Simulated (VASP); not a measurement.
# MnF2 (P4_2/mnm) in VASP: single point with PBE+U

Aim: the single point of MnF2 with PBE+U.

All numbers are computed with VASP 6.6.1; they aren't measurements. Logs are shortened: lines on timing, memory, paths and dates and some standing lists are left out, and cuts for length are marked.

### 1 The cell of the first run

It takes space group P4_2/mnm (No. 136, tetragonal). The conventional cell has a = 4.874 Å, b = 4.874 Å, c = 3.311 Å, α = 90.00°, β = 90.00°, γ = 90.00°. Within 2.8 Å of Mn (site symmetry mmm) lie 6 F at 2.10 to 2.13 Å. Within 2.8 Å of F (site symmetry m2m) lie 3 Mn at 2.10 to 2.13 Å and 1 F at 2.69 Å.

### 2 Single point, PBE+U, collinear spin, ferromagnetic start

INCAR reads:

```
PREC = Accurate
ENCUT = 520
EDIFF = 1E-6
ISMEAR = 0
SIGMA = 0.01
LREAL = False
LASPH = True
NELM = 150
ALGO = Normal
ISIF = 2
LWAVE = False
LCHARG = False
ISPIN = 2
MAGMOM = 4.66 4.66 0 0 0 0
LORBIT = 11
LMAXMIX = 4
LDAU = True
LDAUTYPE = 2
LDAUL = 2 -1
LDAUU = 3.9 0
LDAUJ = 0 0
LDAUPRINT = 1
GGA = PE
NBANDS = 40
```

KPOINTS reads:

```
regular mesh
0
Gamma
  6 6 8
```

POSCAR reads:

```
MnF2
1.0
    4.8738000000      0.0000000000      0.0000000000
    0.0000000000      4.8738000000      0.0000000000
    0.0000000000      0.0000000000      3.3107000000
Mn F
2 4
Direct
    0.0000000000      0.0000000000      0.0000000000
    0.5000000000      0.5000000000      0.5000000000
    0.3051638658      0.3051638658      0.0000000000
    0.1948361342      0.8051638658      0.5000000000
    0.6948361342      0.6948361342      0.0000000000
    0.8051638658      0.1948361342      0.5000000000
```

Potentials or basis: VASP PAW PBE potentials, release 64 (Mn_pv, F).

The run is started by

```
$ cat potpaw_PBE.64/Mn_pv/POTCAR potpaw_PBE.64/F/POTCAR > POTCAR
$ mpirun -np 1 vasp_std > vasp.out
```

OUTCAR:

```text
PREC = Accurate
   ENCUT = 520
   EDIFF = 1E-6
   ISMEAR = 0
   LREAL = False
   LASPH = True
   NELM = 150
   ISIF = 2
   ISPIN = 2
   LORBIT = 11
   GGA = PE

 ion  position               nearest neighbor table
   1  0.000  0.000  0.000-   3 2.10   5 2.10   4 2.13   6 2.13   4 2.13   6 2.13
   2  0.500  0.500  0.500-   4 2.10   6 2.10   5 2.13   3 2.13   3 2.13   5 2.13
   3  0.305  0.305  0.000-   1 2.10   2 2.13   2 2.13
   4  0.195  0.805  0.500-   2 2.10   1 2.13   1 2.13
   5  0.695  0.695  0.000-   1 2.10   2 2.13   2 2.13
   6  0.805  0.195  0.500-   2 2.10   1 2.13   1 2.13

  LATTYP: Found a simple tetragonal cell.
 ALAT       =     4.8738000000
 C/A-ratio  =     0.6792851574

  Lattice vectors:

 A1 = (   4.8738000000,   0.0000000000,   0.0000000000)
 A2 = (   0.0000000000,   4.8738000000,   0.0000000000)
 A3 = (   0.0000000000,   0.0000000000,   3.3107000000)

Analysis of symmetry for initial positions (statically):
=====================================================================
 Subroutine PRICEL returns:
 Original cell was already a primitive cell.

 Routine SETGRP: Setting up the symmetry group for a
 simple tetragonal supercell.

 Subroutine GETGRP returns: Found 16 space group operations
 (whereof  8 operations were pure point group operations)
 out of a pool of 16 trial point group operations.

The static configuration has the point symmetry D_2h.
 The point group associated with its full space group is D_4h.

Analysis of symmetry for dynamics (positions and initial velocities):
=====================================================================
 Subroutine PRICEL returns:
 Original cell was already a primitive cell.

 Routine SETGRP: Setting up the symmetry group for a
 simple tetragonal supercell.

 Subroutine GETGRP returns: Found 16 space group operations
 (whereof  8 operations were pure point group operations)
 out of a pool of 16 trial point group operations.

The dynamic configuration has the point symmetry D_2h.
 The point group associated with its full space group is D_4h.

Analysis of structural, dynamic, and magnetic symmetry:
=====================================================================
 Subroutine PRICEL returns:
 Original cell was already a primitive cell.

 Routine SETGRP: Setting up the symmetry group for a
 simple tetragonal supercell.

 Subroutine GETGRP returns: Found 16 space group operations
 (whereof  8 operations were pure point group operations)
 out of a pool of 16 trial point group operations.

The overall configuration has the point symmetry D_2h.
 The point group associated with its full space group is D_4h.

 Subroutine INISYM returns: Found 16 space group operations
 (whereof  8 operations are pure point group operations),
 and found     1 'primitive' translations

----------------------------------------------------------------------------------------

                                     Primitive cell

  volume of cell :      78.6421

  direct lattice vectors                    reciprocal lattice vectors
     4.873800000  0.000000000  0.000000000     0.205178711  0.000000000  0.000000000
     0.000000000  4.873800000  0.000000000     0.000000000  0.205178711  0.000000000
     0.000000000  0.000000000  3.310700000     0.000000000  0.000000000  0.302050926
[... 160 lines left out ...]
  o =  0.0144  v =  0.0000  0.0000  0.0000  0.0000  0.0000  0.0000  0.7071  0.0000  0.7071 -0.0000      0.0000  0.0000  0.0000  0.0000  0.0000  0.0000  0.0000  0.0000  0.0000  0.0000
  o =  0.0573  v =  0.0000  0.0000  0.0000  0.0000  0.0000  0.0000  0.7071  0.0000 -0.7071 -0.0000      0.0000  0.0000  0.0000  0.0000  0.0000  0.0000  0.0000  0.0000  0.0000  0.0000
  o =  0.0618  v =  0.0000  0.0000  0.0000  0.0000  0.0000 -0.8021  0.0000  0.5972  0.0000  0.0000      0.0000  0.0000  0.0000  0.0000  0.0000  0.0000  0.0000  0.0000  0.0000  0.0000
  o =  0.9454  v = -0.6104  0.0000 -0.7921  0.0000 -0.0000  0.0000  0.0000  0.0000  0.0000  0.0000      0.0000  0.0000  0.0000  0.0000  0.0000  0.0000  0.0000  0.0000  0.0000  0.0000
  o =  0.9486  v = -0.0000 -0.0000 -0.0000  0.0000  1.0000  0.0000  0.0000  0.0000  0.0000  0.0000      0.0000  0.0000  0.0000  0.0000  0.0000  0.0000  0.0000  0.0000  0.0000  0.0000
  o =  0.9489  v =  0.0000 -0.7071  0.0000 -0.7071 -0.0000  0.0000  0.0000  0.0000  0.0000  0.0000      0.0000  0.0000  0.0000  0.0000  0.0000  0.0000  0.0000  0.0000  0.0000  0.0000
  o =  0.9823  v =  0.0000  0.7071  0.0000 -0.7071  0.0000  0.0000  0.0000  0.0000  0.0000  0.0000      0.0000  0.0000  0.0000  0.0000  0.0000  0.0000  0.0000  0.0000  0.0000  0.0000
  o =  0.9857  v = -0.7921  0.0000  0.6104  0.0000 -0.0000  0.0000  0.0000  0.0000  0.0000  0.0000      0.0000  0.0000  0.0000  0.0000  0.0000  0.0000  0.0000  0.0000  0.0000  0.0000

atom =   2  type =  1  l = 2

 onsite density matrix

spin component  1

  0.9707  0.0000  0.0195  0.0000  0.0000
  0.0000  0.9656  0.0000  0.0167  0.0000
  0.0195  0.0000  0.9604  0.0000  0.0000
  0.0000  0.0167  0.0000  0.9656  0.0000
  0.0000  0.0000  0.0000  0.0000  0.9486

spin component  2

  0.0438  0.0000  0.0242  0.0000 -0.0000
  0.0000  0.0358  0.0000  0.0215  0.0000
  0.0242  0.0000  0.0294  0.0000 -0.0000
  0.0000  0.0215  0.0000  0.0358  0.0000
 -0.0000  0.0000 -0.0000  0.0000  0.0133

 occupancies and eigenvectors

  o =  0.0114  v =  0.0000  0.0000  0.0000  0.0000  0.0000 -0.5972  0.0000  0.8021  0.0000  0.0000      0.0000  0.0000  0.0000  0.0000  0.0000  0.0000  0.0000  0.0000  0.0000  0.0000
  o =  0.0133  v =  0.0000  0.0000  0.0000  0.0000  0.0000 -0.0000 -0.0000  0.0000  0.0000 -1.0000      0.0000  0.0000  0.0000  0.0000  0.0000  0.0000  0.0000  0.0000  0.0000  0.0000
  o =  0.0144  v =  0.0000  0.0000  0.0000  0.0000  0.0000  0.0000 -0.7071  0.0000  0.7071  0.0000      0.0000  0.0000  0.0000  0.0000  0.0000  0.0000  0.0000  0.0000  0.0000  0.0000
  o =  0.0573  v =  0.0000  0.0000  0.0000  0.0000  0.0000  0.0000 -0.7071  0.0000 -0.7071  0.0000      0.0000  0.0000  0.0000  0.0000  0.0000  0.0000  0.0000  0.0000  0.0000  0.0000
  o =  0.0618  v =  0.0000  0.0000  0.0000  0.0000  0.0000 -0.8021  0.0000 -0.5972  0.0000  0.0000      0.0000  0.0000  0.0000  0.0000  0.0000  0.0000  0.0000  0.0000  0.0000  0.0000
  o =  0.9454  v = -0.6104  0.0000  0.7921  0.0000  0.0000  0.0000  0.0000  0.0000  0.0000  0.0000      0.0000  0.0000  0.0000  0.0000  0.0000  0.0000  0.0000  0.0000  0.0000  0.0000
  o =  0.9486  v =  0.0000 -0.0000 -0.0000  0.0000  1.0000  0.0000  0.0000  0.0000  0.0000  0.0000      0.0000  0.0000  0.0000  0.0000  0.0000  0.0000  0.0000  0.0000  0.0000  0.0000
  o =  0.9489  v =  0.0000  0.7071  0.0000 -0.7071  0.0000  0.0000  0.0000  0.0000  0.0000  0.0000      0.0000  0.0000  0.0000  0.0000  0.0000  0.0000  0.0000  0.0000  0.0000  0.0000
  o =  0.9823  v =  0.0000 -0.7071  0.0000 -0.7071 -0.0000  0.0000  0.0000  0.0000  0.0000  0.0000      0.0000  0.0000  0.0000  0.0000  0.0000  0.0000  0.0000  0.0000  0.0000  0.0000
  o =  0.9857  v = -0.7921  0.0000 -0.6104  0.0000 -0.0000  0.0000  0.0000  0.0000  0.0000  0.0000      0.0000  0.0000  0.0000  0.0000  0.0000  0.0000  0.0000  0.0000  0.0000  0.0000

 number of electron      54.0000033 magnetization      10.0000017

 Free energy of the ion-electron system (eV)
  ---------------------------------------------------
  ext. energy  EPLUGINS =         0.00000000
  ---------------------------------------------------
  free energy    TOTEN  =       -37.83978156 eV

  energy without entropy =      -37.83978156  energy(sigma->0) =      -37.83978156

 E-fermi :   2.2423     XC(G=0):  -9.7305

 val. band max:        2.1475370692   @ k =   0.0000   0.0000   0.0000
 cond. band min:       4.5646397014   @ k =   0.0000   0.0000   0.0000
 fundamental gap:      2.4171026322
 Fermi energy:         2.2422916919

 spin component 1

 k-point     1 :       0.0000    0.0000    0.0000
  band No.  band energies     occupation
      1     -46.7653      1.00000
      2     -46.7653      1.00000
      3     -46.7077      1.00000
      4     -46.7077      1.00000
      5     -46.7032      1.00000
      6     -46.7014      1.00000
[... 2009 lines left out ...]
     38      14.4834      0.00000
     39      15.2023      0.00000

 [... further k-points ...]

 [bands above 39 left out]

------------------------ aborting loop because EDIFF is reached ----------------------------------------

  FORCE on cell =-STRESS in cart. coord.  units (eV):
  Direction    XX          YY          ZZ          XY          YZ          ZX
  --------------------------------------------------------------------------------------
  -------------------------------------------------------------------------------------
  Total        2.3009479      2.3009479      2.5797767     -0.0000000      0.0000000      0.0000000
  in kB       46.8772511     46.8772511     52.5578352     -0.0000000      0.0000000      0.0000000
  external PRESSURE =      48.7707792 kB  Pullay stress =       0.0000000 kB

 VOLUME and BASIS-vectors are now :
 -----------------------------------------------------------------------------
  energy-cutoff  :      520.00
  volume of cell :       78.64
      direct lattice vectors                 reciprocal lattice vectors
     4.873800000  0.000000000  0.000000000     0.205178711  0.000000000  0.000000000
     0.000000000  4.873800000  0.000000000     0.000000000  0.205178711  0.000000000
     0.000000000  0.000000000  3.310700000     0.000000000  0.000000000  0.302050926

 POSITION                                       TOTAL-FORCE (eV/Angst)
 -----------------------------------------------------------------------------------
      0.00000      0.00000      0.00000         0.000000     -0.000000      0.000000
      2.43690      2.43690      1.65535         0.000000     -0.000000      0.000000
      1.48731      1.48731      0.00000        -0.031594     -0.031594      0.000000
      0.94959      3.92421      1.65535         0.031594     -0.031594      0.000000
      3.38649      3.38649      0.00000         0.031594      0.031594      0.000000
      3.92421      0.94959      1.65535        -0.031594      0.031594      0.000000
 -----------------------------------------------------------------------------------
    total drift:                                0.000000      0.000000      0.000000

  FREE ENERGIE OF THE ION-ELECTRON SYSTEM (eV)
  ---------------------------------------------------
  free  energy   TOTEN  =       -37.8397815560 eV

  energy  without entropy=      -37.8397815560  energy(sigma->0) =      -37.83978156

 total charge

# of ion       s       p       d       tot
------------------------------------------
    1        0.165   6.147   4.950  11.262
    2        0.165   6.147   4.950  11.262
    3        1.734   4.379   0.000   6.113
    4        1.734   4.379   0.000   6.113
    5        1.734   4.379   0.000   6.113
    6        1.734   4.379   0.000   6.113
--------------------------------------------------
tot          7.264  29.812   9.901  46.978

 magnetization (x)

# of ion       s       p       d       tot
------------------------------------------
    1        0.024   0.022   4.643   4.689
    2        0.024   0.022   4.643   4.689
    3        0.007   0.052   0.000   0.058
    4        0.007   0.052   0.000   0.058
    5        0.007   0.052   0.000   0.058
    6        0.007   0.052   0.000   0.058
--------------------------------------------------
tot          0.074   0.250   9.287   9.610
```

Run time: 3.3 min. Hardware: 1 thread of Intel Xeon Platinum 8259CL at 2.50GHz (Skylake/Cascade Lake), shared host; peak memory 0.35 GiB.

Results:

| Quantity | Value |
| --- | --- |
| Free energy | -37.8398 eV |
| Pressure | 4.9 GPa |
| Largest force | 0.045 eV/Å |
| Band gap on the k mesh | 2.42 eV |
| Net moment | 10.00 μB per cell |
| Site moments | Mn +4.69; F +0.06 μB |
| Valence electrons inside the program's atomic spheres | Mn 11.26; F 6.11 |

Forces in eV/Å, atoms in the order of the input:
```
Mn   0.000  0.000  0.000
Mn   0.000  0.000  0.000
F   -0.032 -0.032  0.000
F    0.032 -0.032  0.000
F    0.032  0.032  0.000
F   -0.032  0.032  0.000
```

Eigenvalues of the final occupation matrices:
| site | spin | trace | eigenvalues |
| --- | --- | --- | --- |
| site 1 d | 1 | 4.81 | 0.95 0.95 0.95 0.98 0.99 |
| site 1 d | 2 | 0.16 | 0.01 0.01 0.01 0.06 0.06 |
| site 2 d | 1 | 4.81 | 0.95 0.95 0.95 0.98 0.99 |
| site 2 d | 2 | 0.16 | 0.01 0.01 0.01 0.06 0.06 |

Caveat: the cell stands under pressure; the run started ferromagnetic, and an antiferromagnetic order may lie lower in energy.
